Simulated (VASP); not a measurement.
Si, 8 atoms in the cell. The cell holds a slab with vacuum, 8 atoms: a = 3.851 Å, b = 6.365 Å, c = 18.447 Å, α = 90.00°, β = 90.00°, γ = 90.00°. 

| Item | Value |
| --- | --- |
| Program | VASP 6.6.1 |
| Task | single point |
| Functional | PBE |
| Potentials or basis | VASP PAW PBE potentials, release 64 (Si) |
| Cutoff | 520 eV |
| k mesh | 8 × 5 × 1 |
| Occupations | gaussian, width 0.05 eV |
| Spin | no spin polarisation |
| Dipole correction | yes |
| Further INCAR settings | ALGO = Normal; EDIFF = 1e-06; NBANDS = 26 |

Potentials or basis: VASP PAW PBE potentials, release 64 (Si).

Launch:

```sh
$ cat potpaw_PBE.64/Si/POTCAR > POTCAR
$ mpirun -np 1 vasp_std > vasp.out
```

Hardware: 1 thread of Intel(R) Xeon(R) Platinum 8559C (Emerald Rapids) (shared host).

Question: How long does it take, and how much memory?

Answer: It took 3.3 min on 1 thread of Intel(R) Xeon(R) Platinum 8559C (Emerald Rapids) (shared host), peak memory 0.5 GiB. Counts: scf iterations 23, k points 15.
